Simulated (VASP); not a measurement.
# Cd2TeS (P3m1) in VASP: single point with PBEsol

Aim: the single point of Cd2TeS with PBEsol.

Everything below comes from runs of VASP 6.6.1. Logs are shortened: lines on timing, memory, paths and dates and some standing lists are left out, and cuts for length are marked.

## (1) The cell of the first run

The structure is trigonal, space group P3m1 (No. 156). The conventional cell has a = 4.442 Å, b = 4.442 Å, c = 7.270 Å, α = 90.00°, β = 90.00°, γ = 120.00°. Within 3.4 Å of Cd (site symmetry 3m) lie 1 S at 2.57 Å and 3 Te at 2.81 Å. Within 3.5 Å of Cd (site symmetry 3m) lie 3 S at 2.66 Å and 1 Te at 2.87 Å. Te (site symmetry 3m) has 4 Cd at 2.81 to 2.87 Å within 3.7 Å. S (site symmetry 3m) has 4 Cd at 2.57 to 2.66 Å within 3.4 Å.

## (2) Single point, PBEsol

Input file INCAR:

```
  ALGO = Normal
  EDIFF = 1E-6
  ENCUT = 500
  GGA = PS
  GGA_COMPAT = False
  ISIF = 2
  ISMEAR = 0
  LASPH = True
  LCHARG = False
  LREAL = False
  LWAVE = False
  NBANDS = 26
  NELM = 120
  PREC = Accurate
  SIGMA = 0.01
```

Input file KPOINTS:

```
k-points
0
Gamma
  4 4 2
```

Input file POSCAR:

```
Cd2TeS
1.0
    4.4422170000      0.0000000000      0.0000000000
   -2.2211085000      3.8470727711      0.0000000000
    0.0000000000      0.0000000000      7.2696350000
Cd Te S
2 1 1
Direct
    0.6666670000      0.3333330000      0.4735420000
    0.0000000000      0.0000000000      0.0242550000
    0.0000000000      0.0000000000      0.6300380000
    0.6666670000      0.3333330000      0.1201650000
```

Potentials or basis: VASP PAW PBE potentials, release 64 (Cd, Te, S).

Run with:

```console
> cat potpaw_PBE.64/Cd/POTCAR potpaw_PBE.64/Te/POTCAR potpaw_PBE.64/S/POTCAR > POTCAR
> mpirun -np 1 vasp_std > vasp.out
```

OUTCAR:

```text
EDIFF = 1E-6
   ENCUT = 500
   GGA = PS
   ISIF = 2
   ISMEAR = 0
   LASPH = True
   LREAL = False
   NELM = 120
   PREC = Accurate

 ion  position               nearest neighbor table
   1  0.667  0.333  0.474-   4 2.57   3 2.81   3 2.81   3 2.81
   2  0.000  0.000  0.024-   4 2.66   4 2.66   4 2.66   3 2.87
   3  0.000  0.000  0.630-   1 2.81   1 2.81   1 2.81   2 2.87
   4  0.667  0.333  0.120-   1 2.57   2 2.66   2 2.66   2 2.66

  LATTYP: Found a hexagonal cell.
 ALAT       =     4.4422170000
 C/A-ratio  =     1.6364880419

  Lattice vectors:

 A1 = (   4.4422170000,   0.0000000000,   0.0000000000)
 A2 = (  -2.2211085000,   3.8470727711,   0.0000000000)
 A3 = (   0.0000000000,   0.0000000000,   7.2696350000)

Analysis of symmetry for initial positions (statically):
=====================================================================
 Subroutine PRICEL returns:
 Original cell was already a primitive cell.

 Routine SETGRP: Setting up the symmetry group for a
 hexagonal supercell.

 Subroutine GETGRP returns: Found  6 space group operations
 (whereof  6 operations were pure point group operations)
 out of a pool of 24 trial point group operations.

The static configuration has the point symmetry C_3v.

Analysis of symmetry for dynamics (positions and initial velocities):
=====================================================================
 Subroutine PRICEL returns:
 Original cell was already a primitive cell.

 Routine SETGRP: Setting up the symmetry group for a
 hexagonal supercell.

 Subroutine GETGRP returns: Found  6 space group operations
 (whereof  6 operations were pure point group operations)
 out of a pool of 24 trial point group operations.

The dynamic configuration has the point symmetry C_3v.

 Subroutine INISYM returns: Found  6 space group operations
 (whereof  6 operations are pure point group operations),
 and found     1 'primitive' translations

----------------------------------------------------------------------------------------

                                     Primitive cell

  volume of cell :     124.2347

  direct lattice vectors                    reciprocal lattice vectors
     4.442217000  0.000000000  0.000000000     0.225112821  0.129968948  0.000000000
    -2.221108500  3.847072771  0.000000000     0.000000000  0.259937896  0.000000000
     0.000000000  0.000000000  7.269635000     0.000000000  0.000000000  0.137558488

  length of vectors
     4.442217000  4.442217000  7.269635000     0.259937896  0.259937896  0.137558488

  position of ions in fractional coordinates (direct lattice)
     0.666667000  0.333333000  0.473542000
     0.000000000  0.000000000  0.024255000
     0.000000000  0.000000000  0.630038000
     0.666667000  0.333333000  0.120165000

  ion indices of the primitive-cell ions
   primitive index   ion index
                 1           1
                 2           2
                 3           3
                 4           4

----------------------------------------------------------------------------------------

 KPOINTS: k-points

Automatic generation of k-mesh.
 Grid dimensions read from file:
 generate k-points for:    4    4    2

 Generating k-lattice:

  Cartesian coordinates                     Fractional coordinates (reciprocal lattice)
     0.056278205  0.032492237  0.000000000     0.250000000  0.000000000  0.000000000
     0.000000000  0.064984474  0.000000000     0.000000000  0.250000000  0.000000000
     0.000000000  0.000000000  0.068779244     0.000000000  0.000000000  0.500000000

  Length of vectors
     0.064984474  0.064984474  0.068779244

  Shift w.r.t. Gamma in fractional coordinates (k-lattice)
     0.000000000  0.000000000  0.000000000

 Subroutine IBZKPT returns following result:
 ===========================================

 Found      8 irreducible k-points:

 Following reciprocal coordinates:
            Coordinates               Weight
  0.000000  0.000000  0.000000      1.000000
  0.250000 -0.000000  0.000000      6.000000
  0.500000 -0.000000  0.000000      3.000000
  0.250000  0.250000  0.000000      6.000000
  0.000000  0.000000  0.500000      1.000000
  0.250000 -0.000000  0.500000      6.000000
  0.500000 -0.000000  0.500000      3.000000
  0.250000  0.250000  0.500000      6.000000
   k-points           NKPTS =      8   k-points in BZ     NKDIM =      8   number of bands    NBANDS=     26
   number of dos      NEDOS =    301   number of ions     NIONS =      4
   total plane-waves  NPLWV =  55296
   dimension x,y,z NGX =    32 NGY =   32 NGZ =   54
   dimension x,y,z NGXF=    64 NGYF=   64 NGZF=  108
   ions per type =               2   1   1
   NGX,Y,Z   is equivalent  to a cutoff of  11.98, 11.98, 12.35 a.u.
   NGXF,Y,Z  is equivalent  to a cutoff of  23.95, 23.95, 24.70 a.u.
 SYSTEM =  unknown system
   PREC   = accura    normal or accurate (medium, high low for compatibility)
   ISTART =      0    job   : 0-new  1-cont  2-samecut
   ICHARG =      2    charge: 1-file 2-atom 10-const
   ISPIN  =      1    spin polarized calculation?
   LNONCOLLINEAR =      F non collinear calculations
   LSORBIT =      F    spin-orbit coupling
   LASPH  =      T    aspherical Exc in radial PAW
   ENCUT  =  500.0 eV  36.75 Ry    6.06 a.u.   8.10  8.10 13.25*2*pi/ulx,y,z
   NELM   =    120;   NELMIN=  2; NELMDL= -5     # of ELM steps
   EDIFF  = 0.1E-05   stopping-criterion for ELM
   LREAL  =      F    real-space projection
   EDIFFG = 0.1E-04   stopping-criterion for IOM
   NSW    =      0    number of steps for IOM
   IBRION =     -1    ionic relax: 0-MD 1-quasi-New 2-CG
   NFREE  =      0    steps in history (QN), initial steepest desc. (CG)
   ISIF   =      2    stress and relaxation
   ISYM   =      2    0-nonsym 1-usesym 2-fastsym
   POTIM  = 0.5000    time-step for ionic-motion
   TEBEG  =    0.0;   TEEND  =   0.0 temperature during run
   PSTRESS=    0.0 pullay stress
   NELECT =      36.0000    total number of electrons
   NUPDOWN=      -1.0000    fix difference up-down
   EMIN   =  10.00;   EMAX   =-10.00  energy-range for DOS
   EFERMI =   0.00;   METHOD = LEGACY
   ISMEAR =     0;   SIGMA  =   0.01  broadening in eV -4-tet -1-fermi 0-gaus
   EFERMI_NEDOS =   21; number of points for ismear=-14 and -15
   IALGO  =     38    algorithm
   IMIX   =      4    mixing-type and parameters
     AMIX     =   0.40;   BMIX     =  1.00
     AMIX_MAG =   1.60;   BMIX_MAG =  1.00
  volume/ion in A,a.u.               =      31.06       209.59
  Fermi-wavevector in a.u.,A,eV,Ry     =   1.083332  2.047200 15.967897  1.173607
  Thomas-Fermi vector in A             =   2.219395
   LORBIT       =      0    0 simple, 1 ext, 2 COOP (PROOUT), +10 PAW based schemes
   GGA     = PS    functional components
   LHFCALC =     F    Hartree Fock is set to
   AEXX    =    0.0000 exact exchange contribution
   IVDW    =     0    specifies the selected vdW correction
   LEPSILON=     F    determine dielectric tensor
   LRPA    =     F    only Hartree local field effects (RPA)
 non-spin polarized calculation
 Gauss-broadening in eV      SIGMA  =   0.01
  energy-cutoff  :      500.00
  volume of cell :      124.23
 maximum number of plane-waves:      3176
   NGX = 17   NGY = 17   NGZ = 27

 number of electron      36.0000000 magnetization

 Free energy of the ion-electron system (eV)
  ---------------------------------------------------
  ext. energy  EPLUGINS =         0.00000000
  ---------------------------------------------------
  free energy    TOTEN  =       -11.99572872 eV

  energy without entropy =      -11.99525324  energy(sigma->0) =      -11.99549098

 E-fermi :   1.7187     XC(G=0):  -8.7922

 val. band max:        1.7173006425   @ k =   0.0000   0.0000   0.0000
 cond. band min:       3.0011225884   @ k =   0.0000   0.0000   0.5000
 fundamental gap:      1.2838219459
 Fermi energy:         1.7187484530

 k-point     1 :       0.0000    0.0000    0.0000
  band No.  band energies     occupation
      1     -10.7268      2.00000
      2      -9.2213      2.00000
      3      -6.5545      2.00000
      4      -6.5545      2.00000
      5      -6.5284      2.00000
      6      -6.4107      2.00000
[... 18 lines left out ...]
     25       7.7717      0.00000
     26       8.6524      0.00000

 k-point     2 :       0.2500   -0.0000    0.0000
  band No.  band energies     occupation
      1     -10.6255      2.00000
      2      -9.0775      2.00000
      3      -6.5070      2.00000
      4      -6.5017      2.00000
      5      -6.4373      2.00000
      6      -6.3653      2.00000
[... 18 lines left out ...]
     25       8.5213      0.00000
     26       8.6677      0.00000

 k-point     3 :       0.5000   -0.0000    0.0000
  band No.  band energies     occupation
      1     -10.5247      2.00000
      2      -8.9321      2.00000
      3      -6.4776      2.00000
      4      -6.4657      2.00000
      5      -6.3748      2.00000
      6      -6.3229      2.00000
[... 18 lines left out ...]
     25       8.4955      0.00000
     26      10.2958      0.00000

 k-point     4 :       0.2500    0.2500    0.0000
  band No.  band energies     occupation
      1     -10.5255      2.00000
      2      -8.9337      2.00000
      3      -6.4847      2.00000
      4      -6.4526      2.00000
      5      -6.3751      2.00000
      6      -6.3394      2.00000
[... 18 lines left out ...]
     25       8.3593      0.00000
     26       9.1905      0.00000

 k-point     5 :       0.0000    0.0000    0.5000
  band No.  band energies     occupation
      1     -10.7043      2.00000
      2      -9.2340      2.00000
      3      -6.5514      2.00000
      4      -6.5514      2.00000
      5      -6.4241      2.00000
      6      -6.4240      2.00000
[... 18 lines left out ...]
     25       7.1315      0.00000
     26       7.4976      0.00000

 k-point     6 :       0.2500   -0.0000    0.5000
  band No.  band energies     occupation
      1     -10.6113      2.00000
      2      -9.0758      2.00000
      3      -6.5093      2.00000
      4      -6.4912      2.00000
      5      -6.4206      2.00000
      6      -6.3784      2.00000
[... 18 lines left out ...]
     25       8.1473      0.00000
     26       8.2648      0.00000

 k-point     7 :       0.5000   -0.0000    0.5000
  band No.  band energies     occupation
      1     -10.5184      2.00000
      2      -8.9191      2.00000
      3      -6.4906      2.00000
      4      -6.4411      2.00000
      5      -6.4146      2.00000
      6      -6.3386      2.00000
[... 18 lines left out ...]
     25       9.0757      0.00000
     26       9.1090      0.00000

 k-point     8 :       0.2500    0.2500    0.5000
  band No.  band energies     occupation
      1     -10.5191      2.00000
      2      -8.9205      2.00000
      3      -6.4774      2.00000
      4      -6.4480      2.00000
      5      -6.4013      2.00000
      6      -6.3524      2.00000
[... 18 lines left out ...]
     25       8.2894      0.00000
     26       8.5942      0.00000

------------------------ aborting loop because EDIFF is reached ----------------------------------------

  FORCE on cell =-STRESS in cart. coord.  units (eV):
  Direction    XX          YY          ZZ          XY          YZ          ZX
  --------------------------------------------------------------------------------------
  -------------------------------------------------------------------------------------
  Total       -1.7180146     -1.7180146     -1.8487822      0.0000000      0.0000000     -0.0000000
  in kB      -22.1561680    -22.1561680    -23.8425969      0.0000000      0.0000000     -0.0000000
  external PRESSURE =     -22.7183109 kB  Pullay stress =       0.0000000 kB

 VOLUME and BASIS-vectors are now :
 -----------------------------------------------------------------------------
  energy-cutoff  :      500.00
  volume of cell :      124.23
      direct lattice vectors                 reciprocal lattice vectors
     4.442217000  0.000000000  0.000000000     0.225112821  0.129968948  0.000000000
    -2.221108500  3.847072771  0.000000000     0.000000000  0.259937896  0.000000000
     0.000000000  0.000000000  7.269635000     0.000000000  0.000000000  0.137558488

 POSITION                                       TOTAL-FORCE (eV/Angst)
 -----------------------------------------------------------------------------------
      2.22111      1.28236      3.44248         0.000000     -0.000000     -0.066646
      0.00000      0.00000      0.17632         0.000000     -0.000000      0.019263
      0.00000      0.00000      4.58015         0.000000     -0.000000     -0.027778
      2.22111      1.28236      0.87356        -0.000000      0.000000      0.075161
 -----------------------------------------------------------------------------------
    total drift:                               -0.002060      0.001190     -0.000131

  FREE ENERGIE OF THE ION-ELECTRON SYSTEM (eV)
  ---------------------------------------------------
  free  energy   TOTEN  =       -11.9957287179 eV

  energy  without entropy=      -11.9952532364  energy(sigma->0) =      -11.99549098
```

Wall time 22 s (1 thread of Intel Xeon 8481C, shared host); peak memory 0.24 GiB.

Results:

- Free energy: -11.9957 eV
- Pressure: -2.3 GPa
- Largest force: 0.075 eV/Å
- Band gap on the k mesh: zero (filled and empty bands touch)

Forces in eV/Å, atoms in the order of the input:
```
Cd   0.000  0.000 -0.067
Cd   0.000  0.000  0.019
Te   0.000  0.000 -0.028
S    0.000  0.000  0.075
```

Caveat: the k points lie up to 0.43 Å⁻¹ apart; semilocal functionals underestimate gaps, and a narrow one can read as zero; the PAW data sets were made with another functional, which shifts forces and pressure a little; spin-orbit coupling is left out, which moves the levels of the heavy elements.

The gap in the log of VASP goes by the Fermi energy; the results here count the filled bands.